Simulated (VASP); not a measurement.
CaP2Ru2, 5 atoms in the cell. The structure is tetragonal, space group I4/mmm (No. 139). Conventional cell: a = 4.047 Å, b = 4.047 Å, c = 9.927 Å, α = 90.00°, β = 90.00°, γ = 90.00°. Ru (site symmetry -4m2) has 4 P at 2.32 Å as nearest neighbours. Around Ca (site symmetry 4/mmm) lie 10 P at 3.16 to 3.62 Å and 8 Ru at 3.20 Å. P (site symmetry 4mm) has 4 Ru at 2.32 Å as nearest neighbours. The cell is a database's computed one.

```yaml
Program: VASP 6.6.1
Task: single point
Functional: PBE
Potentials_or_basis: VASP PAW PBE potentials, release 64 (Ru_pv, Ca_sv, P)
Cutoff: 520 eV
k_mesh: 9 × 9 × 9
Occupations: fermi-dirac, width 0.05 eV
Spin: no spin polarisation
Further_INCAR_settings: ALGO = Normal; EDIFF = 1e-07; NBANDS = 32
```

Potentials or basis: VASP PAW PBE potentials, release 64 (Ru_pv, Ca_sv, P).

The run is started by

```bash
$ cat potpaw_PBE.64/Ru_pv/POTCAR potpaw_PBE.64/Ca_sv/POTCAR potpaw_PBE.64/P/POTCAR > POTCAR
$ mpirun -np 1 vasp_std > vasp.out
```

Hardware: 1 thread of Intel(R) Xeon(R) Platinum 8488C (Sapphire Rapids) (shared host).

**Question.** How long does it take, and how much memory?

**Answer.** Run time: 5.9 min on 1 thread of Intel(R) Xeon(R) Platinum 8488C (Sapphire Rapids), with other jobs on the host, peak memory 0.43 GiB. Counts: scf iterations 15, k points 75.
